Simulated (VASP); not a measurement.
# Gap, carriers and strain in TlCl, part 7 of 7

Aim: the gap of TlCl, the masses at its band edges and their response to strain. The start is a cell from a database of measured crystal structures.

VASP 6.6.1, plane waves and PAW; the level of theory is named at each step.

So far, least gap on mesh and path (eV): step 3 (bands on a dense mesh) 1.84; step 10 (bands of the strained cell, strain hydrostatic -0.5 %) 1.80; step 12 (bands of the strained cell, strain hydrostatic 0.5 %) 1.88; step 14 (bands of the strained cell, strain along x -0.5 %) 1.81; step 16 (bands of the strained cell, strain along x 0.5 %) 1.84.

The database entry behind the starting cell differs from later determinations by our own check (0.1 to 0.3 % short, probably kX units), so it need not match the best structure at ambient conditions.

**19. Bands with HSE06**

This step: HSE06; plane waves and PAW (Tl_d, Cl) (VASP 6.6.1).

A quarter of screened exact exchange corrects much of the semilocal gap error; its cost forces a coarser mesh.

Contents of INCAR:

```
SYSTEM = TlCl
PREC = Accurate
ENCUT = 400
EDIFF = 1E-06
NELM = 100
ISMEAR = 0
SIGMA = 0.02
LREAL = .FALSE.
ALGO = Normal
LHFCALC = .TRUE.
AEXX = 0.25
GGA = PE
HFSCREEN = 0.2
LASPH = .TRUE.
NBANDS = 16
PRECFOCK = Fast
LORBIT = 11
LWAVE = .FALSE.
LCHARG = .FALSE.
KPAR = 4
ISIF = 2
```

Contents of POSCAR:

```
TlCl
1.0
    3.8340000000      0.0000000000      0.0000000000
    0.0000000000      3.8340000000      0.0000000000
    0.0000000000      0.0000000000      3.8340000000
Tl Cl
1 1
Direct
    0.0000000000      0.0000000000      0.0000000000
    0.5000000000      0.5000000000      0.5000000000
```

Contents of KPOINTS:

```
Automatic mesh
0
Gamma
4 4 4
0 0 0
```

Contents of KPOINTS_OPT:

```
Line mode
8
Line-mode
Reciprocal
  0.00000000   0.00000000   0.00000000 GAMMA
  0.00000000   0.50000000   0.00000000 X

  0.00000000   0.50000000   0.00000000 X
  0.50000000   0.50000000   0.00000000 M

  0.50000000   0.50000000   0.00000000 M
  0.00000000   0.00000000   0.00000000 GAMMA

  0.00000000   0.00000000   0.00000000 GAMMA
  0.50000000   0.50000000   0.50000000 R

  0.50000000   0.50000000   0.50000000 R
  0.00000000   0.50000000   0.00000000 X

  0.50000000   0.50000000   0.00000000 M
  0.50000000   0.50000000   0.50000000 R
```

PAW data sets: Tl_d and Cl (LDA family, release 64).

The run starts from files that an earlier step left in the folder.

Run with:

```console
> mpirun -np 4 vasp_std
```

Output:

```text
[banner, memory and clock lines left out]
running    4 mpi-ranks, on    1 nodes
 distrk:  each k-point on    1 cores,    4 groups
 distr:  one band on    1 cores,    1 groups

 POSCAR found type information on POSCAR TlCl
 POSCAR found :  2 types and       2 ions
 [... a notice as in an earlier step ...]

 LDA part: xc-table for (Slater+PW92), standard interpolation
 found WAVECAR, reading the header
 POSCAR, INCAR and KPOINTS ok, starting setup
 FFT: planning ... GRIDC
 FFT: planning ... GRID_SOFT
 FFT: planning ... GRID
 reading WAVECAR
 the WAVECAR file was read successfully
 initial charge from wavefunction
 entering main loop
       N       E                     dE             d eps       ncg     rms          rms(c)
DAV:   1    -0.720864728500E+01   -0.72086E+01   -0.31074E-01   320   0.445E+00    0.891E-01
DAV:   2    -0.720992022413E+01   -0.12729E-02   -0.27196E-02   360   0.873E-01    0.459E-01
DAV:   3    -0.720874513966E+01    0.11751E-02   -0.26803E-03   400   0.392E-01    0.234E-01
DAV:   4    -0.720860599847E+01    0.13914E-03   -0.49402E-04   360   0.171E-01    0.143E-01
DAV:   5    -0.720857005505E+01    0.35943E-04   -0.49633E-05   368   0.607E-02    0.852E-02
DAV:   6    -0.720855525906E+01    0.14796E-04   -0.11157E-05   392   0.284E-02    0.497E-02
DAV:   7    -0.720855083961E+01    0.44195E-05   -0.42629E-06   384   0.161E-02    0.297E-02
DAV:   8    -0.720854962791E+01    0.12117E-05   -0.15135E-06   344   0.957E-03    0.185E-02
DAV:   9    -0.720854947531E+01    0.15260E-06   -0.56460E-07   208   0.598E-03
   1 F= -.72085495E+01 E0= -.72085495E+01  d E =-.102618E-31
 Start KPOINTS_OPT (optional k-point list driver)
k-point batch [1-10\48]
       N       E                     dE             ncg
DAV:   1     0.165171303362E+02   -0.25620E+04      328
DAV:   2    -0.110761439497E+04   -0.11241E+04      400
DAV:   3    -0.116610250800E+04   -0.58488E+02      384
DAV:   4    -0.116686109511E+04   -0.75859E+00      440
DAV:   5    -0.116686717493E+04   -0.60798E-02      416
DAV:   6    -0.116686726358E+04   -0.88655E-04      408
DAV:   7    -0.116686726541E+04   -0.18256E-05      392
DAV:   8    -0.116686726545E+04   -0.39855E-07      320
[...]
k-point batch [41-48\48]
       N       E                     dE             ncg
DAV:   1     0.729655570017E+03   -0.54097E+04      288
DAV:   2    -0.981042178278E+02   -0.82776E+03      328
DAV:   3    -0.132786378687E+03   -0.34682E+02      296
DAV:   4    -0.133226795608E+03   -0.44042E+00      320
DAV:   5    -0.133230280527E+03   -0.34849E-02      328
DAV:   6    -0.133230325570E+03   -0.45042E-04      320
DAV:   7    -0.133230326381E+03   -0.81077E-06      272
```

The job ended after 67 s (4 MPI ranks of Intel Xeon 6975P-C (Granite Rapids), shared host; peak memory 1 GiB).

From OUTCAR (step 19):

```text
   k-points           NKPTS =     10   k-points in BZ     NKDIM =     64   number of bands    NBANDS=     16

   NELECT =      20.0000    total number of electrons

  exchange ACFDT corr.  =         0.00000000  see jH, gK, PRB 81, 115126

 E-fermi :   2.3691

 k-point     1 :       0.0000    0.0000    0.0000
  band No.  band energies     occupation
    ...
      6      -8.8368      2.00000
      7      -2.4989      2.00000
      8       0.3079      2.00000
      9       0.3079      2.00000
     10       0.3079      2.00000
     11      10.9764      0.00000
     12      10.9764      0.00000
     13      11.2113      0.00000
     14      11.2113      0.00000
     15      11.2113      0.00000
    ...

  Total        0.3027226      0.3027226      0.3027226     -0.0000000      0.0000000      0.0000000
  in kB        8.6059546      8.6059546      8.6059546     -0.0000000      0.0000000      0.0000000
  external PRESSURE =       8.6059546 kB  Pullay stress =       0.0000000 kB

 POSITION                                       TOTAL-FORCE (eV/Angst)
 -----------------------------------------------------------------------------------
      0.00000      0.00000      0.00000         0.000000      0.000000      0.000000
      1.91700      1.91700      1.91700         0.000000      0.000000      0.000000
 -----------------------------------------------------------------------------------
    total drift:                                0.000002      0.000002      0.000002

  FREE ENERGIE OF THE ION-ELECTRON SYSTEM (eV)
  ---------------------------------------------------
  free  energy   TOTEN  =        -7.2085494753 eV

  energy  without entropy=       -7.2085494753  energy(sigma->0) =       -7.20854948

[... 7 parts as in an earlier step ...]

[... 9 further parts left out ...]
```

The k-mesh is coarse for exact exchange; levels may shift by about 0.1 eV on a finer one.

Numbers from this step:

* SCF cycles: 9
* free energy (TOTEN): -7.209 eV
* Fermi energy: 2.369 eV
* pressure: 0.8606 GPa
* least gap on mesh and path: 2.863 eV
* least direct gap on mesh and path: 2.863 eV
* valence top at k: 0, 0.5, 0
* least direct gap at k: 0, 0.5, 0

Electronic bands along the path, in eV, zero at the valence-band top; v1 is the highest filled band, c1 the lowest empty one:

```tsv
point	v4	v3	v2	v1	c1	c2	c3	c4
Γ	-4.71	-1.90	-1.90	-1.90	8.77	8.77	9.00	9.00
0.43 of the way	-5.22	-1.73	-1.73	-1.35	5.89	8.46	8.46	9.06
X	-5.91	-1.45	-1.45	0.00	2.86	7.62	7.62	9.79
0.57 of the way	-5.07	-2.80	-1.41	-1.38	4.63	6.27	8.60	10.30
M	-3.44	-3.44	-3.38	-1.39	5.84	5.84	9.42	9.70
0.57 of the way	-5.21	-2.53	-1.62	-0.67	5.43	6.82	8.41	10.16
Γ	-4.71	-1.90	-1.90	-1.90	8.77	8.77	9.00	9.00
0.43 of the way	-5.06	-2.30	-2.30	-0.56	6.28	6.28	6.28	11.45
R	-2.46	-2.46	-2.46	-2.03	3.33	3.33	3.33	14.10
0.57 of the way	-4.96	-2.45	-1.89	-1.13	4.47	5.36	7.89	11.23
X	-5.91	-1.45	-1.45	0.00	2.86	7.62	7.62	9.79
jump to M	-3.44	-3.44	-3.38	-1.39	5.84	5.84	9.42	9.70
0.43 of the way	-3.10	-3.10	-2.98	-1.85	4.79	4.79	6.39	10.84
R	-2.46	-2.46	-2.46	-2.03	3.33	3.33	3.33	14.10
```

Of the projections kept (Tl, Cl), the largest for each band there; the rest of the weight can lie on other orbitals:

```tsv
point	v4	v3	v2	v1	c1	c2	c3	c4
Γ	Tl 0.88	Cl 0.97	Cl 0.97	Cl 0.97	Tl 1.00	Tl 1.00	Tl 0.81	Tl 0.81
X	Tl 0.70	Cl 0.98	Cl 0.98	Cl 0.60	Tl 0.80	Tl 1.00	Tl 1.00	-
M	Cl 0.91	Cl 0.91	Tl 1.00	Cl 1.00	Tl 0.58	Tl 0.58	Tl 0.58	Tl 1.00
Γ	Tl 0.88	Cl 0.97	Cl 0.97	Cl 0.97	Tl 1.00	Tl 1.00	Tl 0.81	Tl 0.81
R	Cl 0.95	Cl 0.95	Cl 0.95	Tl 1.00	Tl 1.00	Tl 1.00	Tl 1.00	Cl 0.69
X	Tl 0.70	Cl 0.98	Cl 0.98	Cl 0.60	Tl 0.80	Tl 1.00	Tl 1.00	-
```

The electronic bands as a text plot (rows in eV, shown from -5.9 to 8.9 only):

```
    8.6 |++++       +     ++++++  +
    7.9 | +  +++ +++            ++ ++               +++++  +
    7.3 |       +++            +     ++                +++
    6.7 |  +       +         +++     ++  ++        +
    6.1 |   +       +++++++++          ++             +     +
    5.5 |            ++  +   ++          +++     ++ ++    ++ +
    4.9 |    +      +     +++                               +
    4.2 |          +                       +++   +++++       ++
    3.6 |     +   +                         +++++++   +       +++
    3.0 |      +++                                     +++
    2.4 |
    1.8 |
    1.2 |
    0.6 |
   -0.1 |      ***                                     ***
   -0.7 |    **   **        ***      ****             *
   -1.3 |   * ***************  *   **    **         ** ****
   -1.9 |*****    *  *       **********    **************  *** **
   -2.5 |          ** *  *   **        ***************       ****
   -3.1 |            ********               **   **       ****
   -3.8 |             *                    *
   -4.4 |            *   *               **        *
   -5.0 |****       *     ***************           **
   -5.6 |    *******                                  ****
         Γ      X      M          Γ            R        X|M     R
```

At this level the gap is 2.86 eV.

**20. Outcome**

```json
{
  "gap, LDA": "1.84 eV",
  "gap with spin-orbit coupling": "1.49 eV",
  "gap, HSE06 without spin-orbit coupling": "2.86 eV",
  "electron masses, over edge bands and x, y, z, with spin-orbit coupling": "0.31 to 0.31 electron masses",
  "hole masses, over edge bands and x, y, z, with spin-orbit coupling": "0.23 to 0.57 electron masses",
  "mean electronic dielectric constant": "5.64"
}
```

In words: In this Pm-3m structure, which need not be the stable phase, the LDA gap is 1.84 eV and direct. Spin-orbit coupling changes the gap by -0.35 eV. HSE06, on a coarser mesh, gives 2.86 eV, 1.02 eV more. The two step lengths give masses within 1 % of each other, so the edges are near parabolic along x, y and z; other directions were not tested. Stretching all axes by 0.5 % moves the gap by +36 meV. Where a small direct gap sets a mass, a semilocal functional that makes the gap too small makes the mass too light; phonons, excitons and temperature are left out.

[Lines on the potential files, build, host, timing and source positions are cut from VASP's logs without a mark.]

[Logs are printed without paths, hosts, clocks, repeated set-up lines and the standing remarks that a program may print on its own settings, such as how far it seeks lower states.]

[Hosts, paths, dates, database ids (printed as entryN), source tags and the programs' standing remarks are cut or masked in the printed files.]

[In band tables of VASP the shares of atoms and orbitals are scaled to a sum of 1 inside the atoms' spheres.]
